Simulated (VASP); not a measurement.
# Moments of Cr2CdS4 against U

Aim: follow the moments of Cr2CdS4 as U grows. The starting structure is a measured crystal structure from the Crystallography Open Database. The reference starts from ferromagnetic moments.

Main program and level: VASP 6.6.1; Kohn-Sham DFT with plane waves and PAW; PBEsol, PBEsol+U (Cr d 2 eV), PBEsol+U (Cr d 4 eV) and PBEsol+U (Cr d 6 eV).

### 1. The structure

Symmetry: Fd-3m, No. 227, cubic system. The conventional cell has a = 10.217 Å, b = 10.217 Å, c = 10.217 Å, α = 90.00°, β = 90.00°, γ = 90.00°. Cd has 4 S at 2.47 Å nearest. Nearest to Cr lie 6 S at 2.42 Å. Nearest to S lie 3 Cr at 2.42 Å and 1 Cd at 2.47 Å. Farther neighbours and most contacts between anions are not listed.

Coordinates:

```xyz
14
Lattice="0.0000 5.1087 5.1087 5.1087 0.0000 5.1087 5.1087 5.1087 0.0000" Properties=species:S:1:pos:R:3 pbc="T T T"
Cd    7.6631    7.6631    7.6631
Cd    5.1087    5.1087    5.1087
Cr    3.8315    1.2772    3.8315
Cr    3.8315    3.8315    1.2772
Cr    1.2772    3.8315    3.8315
Cr    1.2772    1.2772    1.2772
S     6.5320    6.5320    3.6854
S     6.2398    9.0863    6.2398
S     3.6854    3.6854    3.6854
S     9.0863    6.2398    6.2398
S     6.5320    3.6854    6.5320
S     6.2398    6.2398    9.0863
S     3.6854    6.5320    6.5320
S     9.0863    9.0863    9.0863
```

### 2. Run with PBEsol

PBEsol restores the gradient expansion of exchange and is tuned for the cells of solids.

Contents of INCAR:

```
SYSTEM = Cr2CdS4
PREC = Accurate
ENCUT = 400
EDIFF = 1E-06
NELM = 150
ISMEAR = 0
SIGMA = 0.03
LREAL = .FALSE.
ALGO = Normal
GGA = PS
NBANDS = 81
ISPIN = 2
MAGMOM = 0 0 3 3 3 3 0 0 0 0 0 0 0 0
LMAXMIX = 4
LORBIT = 11
LWAVE = .FALSE.
LCHARG = .FALSE.
KPAR = 8
```

Contents of POSCAR:

```
Cr2CdS4
1.0
    0.0000000000      5.1087000000      5.1087000000
    5.1087000000      0.0000000000      5.1087000000
    5.1087000000      5.1087000000      0.0000000000
Cd Cr S
2 4 8
Direct
    0.7500000000      0.7500000000      0.7500000000
    0.5000000000      0.5000000000      0.5000000000
    0.1250000000      0.6250000000      0.1250000000
    0.1250000000      0.1250000000      0.6250000000
    0.6250000000      0.1250000000      0.1250000000
    0.1250000000      0.1250000000      0.1250000000
    0.3607000000      0.3607000000      0.9179000000
    0.8893000000      0.3321000000      0.8893000000
    0.3607000000      0.3607000000      0.3607000000
    0.3321000000      0.8893000000      0.8893000000
    0.3607000000      0.9179000000      0.3607000000
    0.8893000000      0.8893000000      0.3321000000
    0.9179000000      0.3607000000      0.3607000000
    0.8893000000      0.8893000000      0.8893000000
```

Contents of KPOINTS:

```
Automatic mesh
0
Gamma
4 4 4
0 0 0
```

The projector-augmented-wave data sets are Cd, Cr_pv and S (PBE family, release 64).

The run is started by

```sh
mpirun -np 8 vasp_std
```

Output:

```text
[banner, memory and clock lines left out]
running    8 mpi-ranks, on    1 nodes
 distrk:  each k-point on    1 cores,    8 groups
 distr:  one band on    1 cores,    1 groups

 POSCAR found type information on POSCAR CdCrS
 POSCAR found :  3 types and      14 ions
|                                                                             |
|           W    W    AA    RRRRR   N    N  II  N    N   GGGG   !!!           |
|           W    W   A  A   R    R  NN   N  II  NN   N  G    G  !!!           |
|           W    W  A    A  R    R  N N  N  II  N N  N  G       !!!           |
|           W WW W  AAAAAA  RRRRR   N  N N  II  N  N N  G  GGG   !            |
|           WW  WW  A    A  R   R   N   NN  II  N   NN  G    G                |
|           W    W  A    A  R    R  N    N  II  N    N   GGGG   !!!           |
|                                                                             |
|     For optimal performance we recommend to set                             |
|       NCORE = 2 up to number-of-cores-per-socket                            |
|     NCORE specifies how many cores store one orbital (NPAR=cpu/NCORE).      |
|     This setting can greatly improve the performance of VASP for DFT.       |
|     The default, NCORE=1 might be grossly inefficient on modern             |
|     multi-core architectures or massively parallel machines. Do your        |
|     Unfortunately you need to use the default for GW and RPA                |
|     calculations (for HF NCORE is supported but not extensively tested      |
|     yet).                                                                   |
|                                                                             |

|                                                                             |
|               ----> ADVICE to this user running VASP <----                  |
|                                                                             |
|     You enforced a specific xc type in the INCAR file but a different       |
|     [... a line on the potential file left out ...]
|     I HOPE YOU KNOW WHAT YOU ARE DOING!                                     |
|                                                                             |

 LDA part: xc-table for (Slater+PW92), standard interpolation
 POSCAR, INCAR and KPOINTS ok, starting setup
 FFT: planning ... GRIDC
 FFT: planning ... GRID_SOFT
 FFT: planning ... GRID
 WAVECAR not read
 entering main loop
       N       E                     dE             d eps       ncg     rms          rms(c)
DAV:   1     0.106919967575E+04    0.10692E+04   -0.53122E+04  2896   0.120E+03
DAV:   2     0.945553183695E+01   -0.10597E+04   -0.10021E+04  2736   0.362E+02
DAV:   3    -0.935228576000E+02   -0.10298E+03   -0.10059E+03  3184   0.114E+02
DAV:   4    -0.967135998751E+02   -0.31907E+01   -0.31767E+01  3048   0.194E+01
DAV:   5    -0.967970144065E+02   -0.83415E-01   -0.83392E-01  3358   0.318E+00    0.316E+01
DAV:   6    -0.934202680921E+02    0.33767E+01   -0.74730E+01  3167   0.482E+01    0.301E+01
DAV:   7    -0.881062252125E+02    0.53140E+01   -0.30917E+01  3070   0.422E+01    0.162E+01
DAV:   8    -0.880080973292E+02    0.98128E-01   -0.40552E+00  2903   0.735E+00    0.690E+00
DAV:   9    -0.878886785028E+02    0.11942E+00   -0.74743E-01  3308   0.455E+00    0.205E+00
DAV:  10    -0.878818745355E+02    0.68040E-02   -0.13655E-01  2895   0.197E+00    0.845E-01
DAV:  11    -0.878815740359E+02    0.30050E-03   -0.12026E-02  3364   0.401E-01    0.436E-01
DAV:  12    -0.878820088934E+02   -0.43486E-03   -0.13446E-03  3139   0.141E-01    0.227E-01
DAV:  13    -0.878820988716E+02   -0.89978E-04   -0.11196E-04  3213   0.390E-02    0.119E-01
DAV:  14    -0.878821543900E+02   -0.55518E-04   -0.70796E-05  2855   0.296E-02    0.380E-02
DAV:  15    -0.878821607605E+02   -0.63705E-05   -0.18273E-05  3055   0.157E-02    0.143E-02
DAV:  16    -0.878821623545E+02   -0.15940E-05   -0.29684E-06  2418   0.555E-03    0.686E-03
DAV:  17    -0.878821635956E+02   -0.12411E-05   -0.98151E-07  1928   0.388E-03    0.348E-03
DAV:  18    -0.878821636622E+02   -0.66611E-07   -0.30169E-07  1696   0.171E-03
   1 F= -.87882164E+02 E0= -.87882164E+02  d E =-.172071E-14  mag=    12.0000
```

Wall time 3.3 min (8 MPI ranks of AMD EPYC 7R43, shared host); peak memory 3.8 GiB; 26 min of CPU time.

Lines that name or quote the potential files are left out of all logs, and their timing lines are given in words.

From OUTCAR (step 2):

```text
ion  position               nearest neighbor table
   1  0.750  0.750  0.750-  14 2.47  10 2.47  12 2.47   8 2.47
   2  0.500  0.500  0.500-   9 2.47   7 2.47  11 2.47  13 2.47
   3  0.125  0.625  0.125-   7 2.42  10 2.42  12 2.42  13 2.42   9 2.42  14 2.42
   4  0.125  0.125  0.625-   8 2.42  10 2.42  11 2.42  13 2.42   9 2.42  14 2.42
   5  0.625  0.125  0.125-   7 2.42   8 2.42  11 2.42  12 2.42   9 2.42  14 2.42
   6  0.125  0.125  0.125-   7 2.42   8 2.42  10 2.42  11 2.42  12 2.42  13 2.42
   7  0.361  0.361  0.918-   3 2.42   5 2.42   6 2.42   2 2.47
   8  0.889  0.332  0.889-   4 2.42   5 2.42   6 2.42   1 2.47
   9  0.361  0.361  0.361-   3 2.42   4 2.42   5 2.42   2 2.47
  10  0.332  0.889  0.889-   3 2.42   4 2.42   6 2.42   1 2.47
  11  0.361  0.918  0.361-   4 2.42   5 2.42   6 2.42   2 2.47
  12  0.889  0.889  0.332-   3 2.42   5 2.42   6 2.42   1 2.47
  13  0.918  0.361  0.361-   3 2.42   4 2.42   6 2.42   2 2.47
  14  0.889  0.889  0.889-   3 2.42   4 2.42   5 2.42   1 2.47

  LATTYP: Found a face centered cubic cell.
 ALAT       =    10.2174000000

 Subroutine GETGRP returns: Found 48 space group operations
 (whereof 24 operations were pure point group operations)

The static configuration has the point symmetry T_d .
 The point group associated with its full space group is O_h .

 Found      8 irreducible k-points:

   k-points           NKPTS =      8   k-points in BZ     NKDIM =      8   number of bands    NBANDS=     81

   dimension x,y,z NGX =    48 NGY =   48 NGZ =   48
   dimension x,y,z NGXF=    96 NGYF=   96 NGZF=   96

   ENCUT  =  400.0 eV  29.40 Ry    5.42 a.u.  11.78 11.78 11.78*2*pi/ulx,y,z

   NELECT =     120.0000    total number of electrons

 k-points in reciprocal lattice and weights: Automatic mesh
   0.00000000  0.00000000  0.00000000       0.016
   0.25000000  0.00000000  0.00000000       0.125
   0.50000000  0.00000000  0.00000000       0.062
   0.25000000  0.25000000  0.00000000       0.094
   0.50000000  0.25000000  0.00000000       0.375
  -0.25000000  0.25000000  0.00000000       0.188
   0.50000000  0.50000000  0.00000000       0.047
  -0.25000000  0.50000000  0.25000000       0.094

 average (electrostatic) potential at core
       1 -36.6258       2 -36.6258       3 -71.3793       4 -71.3793       5 -71.3793
       6 -71.3793       7 -86.6323       8 -86.6323       9 -86.6323      10 -86.6323
      11 -86.6323      12 -86.6323      13 -86.6323      14 -86.6323

 E-fermi :   4.7625

 spin component 1
 k-point     1 :       0.0000    0.0000    0.0000
  band No.  band energies     occupation
    ...
     62       3.9425      1.00000
     63       3.9425      1.00000
     64       4.2543      1.00000
     65       4.2543      1.00000
     66       4.2543      1.00000
     67       6.7780      0.00000
     68       6.7780      0.00000
     69       6.7780      0.00000
     70       6.8813      0.00000
     71       6.8813      0.00000
    ...

 k-point     2 :       0.2500    0.0000    0.0000
  band No.  band energies     occupation
    ...
     62       3.9380      1.00000
     63       3.9462      1.00000
     64       4.1983      1.00000
     65       4.3615      1.00000
     66       4.3615      1.00000
     67       6.1625      0.00000
     68       6.4598      0.00000
     69       6.4598      0.00000
     70       6.5632      0.00000
     71       6.5632      0.00000
    ...

 k-point     3 :       0.5000    0.0000    0.0000
  band No.  band energies     occupation
    ...
     62       4.1716      1.00000
     63       4.1716      1.00000
     64       4.2023      1.00000
     65       4.2597      1.00000
     66       4.2597      1.00000
     67       5.9013      0.00000
     68       6.1924      0.00000
     69       6.1924      0.00000
     70       6.2654      0.00000
     71       6.2654      0.00000
    ...

 k-point     4 :       0.2500    0.2500    0.0000
  band No.  band energies     occupation
    ...
     62       4.0183      1.00000
     63       4.0329      1.00000
     64       4.0329      1.00000
     65       4.5155      1.00000
     66       4.5155      1.00000
     67       5.8540      0.00000
     68       6.2286      0.00000
     69       6.2286      0.00000
     70       6.2636      0.00000
     71       6.7231      0.00000
    ...

 k-point     5 :       0.5000    0.2500    0.0000
  band No.  band energies     occupation
    ...
     62       4.1251      1.00000
     63       4.1608      1.00000
     64       4.2322      1.00000
     65       4.4790      1.00000
     66       4.5387      1.00000
     67       5.7269      0.00000
     68       5.8276      0.00000
     69       5.9439      0.00000
     70       6.1638      0.00000
     71       6.3392      0.00000
    ...

 k-point     6 :      -0.2500    0.2500    0.0000
  band No.  band energies     occupation
    ...
     62       4.0242      1.00000
     63       4.0579      1.00000
     64       4.2038      1.00000
     65       4.2483      1.00000
     66       4.5971      1.00000
     67       5.9838      0.00000
     68       6.1324      0.00000
     69       6.2066      0.00000
     70       6.2411      0.00000
     71       6.2932      0.00000
    ...

  Total       -4.0350016     -4.0350016     -4.0350016      0.0000000      0.0000000      0.0000000
  in kB      -24.2433762    -24.2433762    -24.2433762      0.0000000      0.0000000      0.0000000
  external PRESSURE =     -24.2433762 kB  Pullay stress =       0.0000000 kB

  energy-cutoff  :      400.00
  volume of cell :      266.66
      direct lattice vectors                 reciprocal lattice vectors
     0.000000000  5.108700000  5.108700000    -0.097872257  0.097872257  0.097872257
     5.108700000  0.000000000  5.108700000     0.097872257 -0.097872257  0.097872257
     5.108700000  5.108700000  0.000000000     0.097872257  0.097872257 -0.097872257

 POSITION                                       TOTAL-FORCE (eV/Angst)
 -----------------------------------------------------------------------------------
      7.66305      7.66305      7.66305        -0.000000     -0.000000     -0.000000
      5.10870      5.10870      5.10870        -0.000000     -0.000000     -0.000000
      3.83152      1.27717      3.83152        -0.000000     -0.000000     -0.000000
      3.83152      3.83152      1.27717        -0.000000     -0.000000     -0.000000
      1.27717      3.83152      3.83152        -0.000000     -0.000000     -0.000000
      1.27717      1.27717      1.27717        -0.000000     -0.000000     -0.000000
      6.53198      6.53198      3.68542         0.335237      0.335237     -0.335237
      6.23977      9.08633      6.23977        -0.335237      0.335237     -0.335237
      3.68542      3.68542      3.68542        -0.335237     -0.335237     -0.335237
      9.08633      6.23977      6.23977         0.335237     -0.335237     -0.335237
      6.53198      3.68542      6.53198         0.335237     -0.335237      0.335237
      6.23977      6.23977      9.08633        -0.335237     -0.335237      0.335237
      3.68542      6.53198      6.53198        -0.335237      0.335237      0.335237
      9.08633      9.08633      9.08633         0.335237      0.335237      0.335237
 -----------------------------------------------------------------------------------
    total drift:                                0.000000      0.000000      0.000000

  FREE ENERGIE OF THE ION-ELECTRON SYSTEM (eV)
  ---------------------------------------------------
  free  energy   TOTEN  =       -87.8821636622 eV

  energy  without entropy=      -87.8821636622  energy(sigma->0) =      -87.88216366

 total charge
# of ion       s       p       d       tot
------------------------------------------
    1        0.453   0.372   9.545  10.369
    2        0.453   0.372   9.545  10.369
    3        0.280   6.281   4.062  10.623
    4        0.280   6.281   4.062  10.623
    5        0.280   6.281   4.062  10.623
    6        0.280   6.281   4.062  10.623
    7        1.321   2.389   0.000   3.710
    8        1.321   2.389   0.000   3.710
    9        1.321   2.389   0.000   3.710
   10        1.321   2.389   0.000   3.710
   11        1.321   2.389   0.000   3.710
   12        1.321   2.389   0.000   3.710
   13        1.321   2.389   0.000   3.710
   14        1.321   2.389   0.000   3.710
--------------------------------------------------
tot         12.589  44.979  35.336  92.905

 magnetization (x)
# of ion       s       p       d       tot
------------------------------------------
    1        0.015   0.015  -0.003   0.027
    2        0.015   0.015  -0.003   0.027
    3        0.038   0.040   2.845   2.922
    4        0.038   0.040   2.845   2.922
    5        0.038   0.040   2.845   2.922
    6        0.038   0.040   2.845   2.922
    7       -0.005  -0.072   0.000  -0.077
    8       -0.005  -0.072   0.000  -0.077
    9       -0.005  -0.072   0.000  -0.077
   10       -0.005  -0.072   0.000  -0.077
   11       -0.005  -0.072   0.000  -0.077
   12       -0.005  -0.072   0.000  -0.077
   13       -0.005  -0.072   0.000  -0.077
   14       -0.005  -0.072   0.000  -0.077
--------------------------------------------------
tot          0.137  -0.383  11.373  11.127

[... 6 further parts left out ...]
```

The PAW data sets were made with PBE, which is usual practice but a small mismatch for other functionals. At this level the cell is under a tension of 2.4 GPa, so at these settings it is away from equilibrium.

PBEsol: the moments inside the Cr spheres have a mean size of 2.92 μB, and the cell carries 12.00 μB, with a gap of 0.32 eV on the mesh.

### 3. Run with PBEsol+U (Cr d 2 eV)

The U is chosen by hand, not computed for this crystal, and pushes the named shell towards whole occupations. Against step 2 the input has LDAU = .TRUE., LDAUTYPE = 2, LDAUL = -1 2 -1, LDAUU = 0 2 0, LDAUJ = 0 0 0, LDAUPRINT = 1 and LASPH = .TRUE..

Edit INCAR of step 2 so:

```diff
@@ -13,2 +13,9 @@
 MAGMOM = 0 0 3 3 3 3 0 0 0 0 0 0 0 0
+LDAU = .TRUE.
+LDAUTYPE = 2
+LDAUL = -1 2 -1
+LDAUU = 0 2 0
+LDAUJ = 0 0 0
+LDAUPRINT = 1
+LASPH = .TRUE.
 LMAXMIX = 4
```

POSCAR is that of step 2.

KPOINTS is that of step 2.

The run is started by

```sh
mpirun -np 8 vasp_std
```

Output:

```text
[banner, memory and clock lines left out]
running    8 mpi-ranks, on    1 nodes
[...]
[... a notice as in an earlier step ...]

 [... a notice as in an earlier step ...]

 LDA part: xc-table for (Slater+PW92), standard interpolation
 POSCAR, INCAR and KPOINTS ok, starting setup
[...]
entering main loop
       N       E                     dE             d eps       ncg     rms          rms(c)
DAV:   1     0.107910768516E+04    0.10791E+04   -0.53099E+04  2896   0.120E+03
DAV:   2     0.169054331255E+02   -0.10622E+04   -0.10043E+04  2744   0.363E+02
DAV:   3    -0.859510388728E+02   -0.10286E+03   -0.10056E+03  3168   0.114E+02
DAV:   4    -0.891557672579E+02   -0.32047E+01   -0.31917E+01  3048   0.195E+01
[...]
DAV:  15    -0.829832784677E+02   -0.93086E-05   -0.13556E-05  2903   0.130E-02    0.150E-02
DAV:  16    -0.829832796877E+02   -0.12199E-05   -0.36574E-06  2594   0.754E-03    0.422E-03
DAV:  17    -0.829832804769E+02   -0.78920E-06   -0.62421E-07  1725   0.326E-03
   1 F= -.82983280E+02 E0= -.82983280E+02  d E =-.119646E-31  mag=    12.0000
```

Run time: 2.7 min. Hardware: 8 MPI ranks; peak memory 3.7 GiB.

Parts of OUTCAR (step 3):

```text
  Total       -0.9821134     -0.9821134     -0.9821134      0.0000000     -0.0000000     -0.0000000
  in kB       -5.9008019     -5.9008019     -5.9008019      0.0000000     -0.0000000     -0.0000000
  external PRESSURE =      -5.9008019 kB  Pullay stress =       0.0000000 kB

 POSITION                                       TOTAL-FORCE (eV/Angst)
 -----------------------------------------------------------------------------------
      7.66305      7.66305      7.66305         0.000000     -0.000000      0.000000
      5.10870      5.10870      5.10870         0.000000     -0.000000      0.000000
      3.83152      1.27717      3.83152         0.000000     -0.000000      0.000000
      3.83152      3.83152      1.27717         0.000000     -0.000000      0.000000
      1.27717      3.83152      3.83152         0.000000     -0.000000      0.000000
      1.27717      1.27717      1.27717         0.000000     -0.000000      0.000000
      6.53198      6.53198      3.68542         0.181400      0.181400     -0.181400
      6.23977      9.08633      6.23977        -0.181400      0.181400     -0.181400
      3.68542      3.68542      3.68542        -0.181400     -0.181400     -0.181400
      9.08633      6.23977      6.23977         0.181400     -0.181400     -0.181400
      6.53198      3.68542      6.53198         0.181400     -0.181400      0.181400
      6.23977      6.23977      9.08633        -0.181400     -0.181400      0.181400
      3.68542      6.53198      6.53198        -0.181400      0.181400      0.181400
      9.08633      9.08633      9.08633         0.181400      0.181400      0.181400
 -----------------------------------------------------------------------------------
    total drift:                                0.000000      0.000000      0.000000

  FREE ENERGIE OF THE ION-ELECTRON SYSTEM (eV)
  ---------------------------------------------------
  free  energy   TOTEN  =       -82.9832804769 eV

  energy  without entropy=      -82.9832804769  energy(sigma->0) =      -82.98328048

 magnetization (x)
# of ion       s       p       d       tot
------------------------------------------
    1        0.010   0.011  -0.006   0.016
    2        0.010   0.011  -0.006   0.016
    3        0.037   0.041   2.968   3.046
    4        0.037   0.041   2.968   3.046
    5        0.037   0.041   2.968   3.046
    6        0.037   0.041   2.968   3.046
    7       -0.007  -0.096   0.000  -0.103
    8       -0.007  -0.096   0.000  -0.103
    9       -0.007  -0.096   0.000  -0.103
   10       -0.007  -0.096   0.000  -0.103
   11       -0.007  -0.096   0.000  -0.103
   12       -0.007  -0.096   0.000  -0.103
   13       -0.007  -0.096   0.000  -0.103
   14       -0.007  -0.096   0.000  -0.103
--------------------------------------------------
tot          0.109  -0.578  11.860  11.391

[... 2 parts as in an earlier step ...]

[... 1 further part left out ...]
[key lines of the parts left out:]
E-fermi :   4.5522
```

PBEsol+U (Cr d 2 eV): the moments inside the Cr spheres have a mean size of 3.05 μB, and the cell carries 12.00 μB, with a gap of 0.98 eV on the mesh.

(Continued in part 2 of 2.)

[Lines on the potential files, build, host, timing and source positions are cut from VASP's logs without a mark.]

[Logs are printed without paths, hosts, clocks, repeated set-up lines and the standing remarks that a program may print on its own settings, such as how far it seeks lower states.]

[Hosts, paths, dates, database ids (printed as entryN), source tags and the programs' standing remarks are cut or masked in the printed files.]
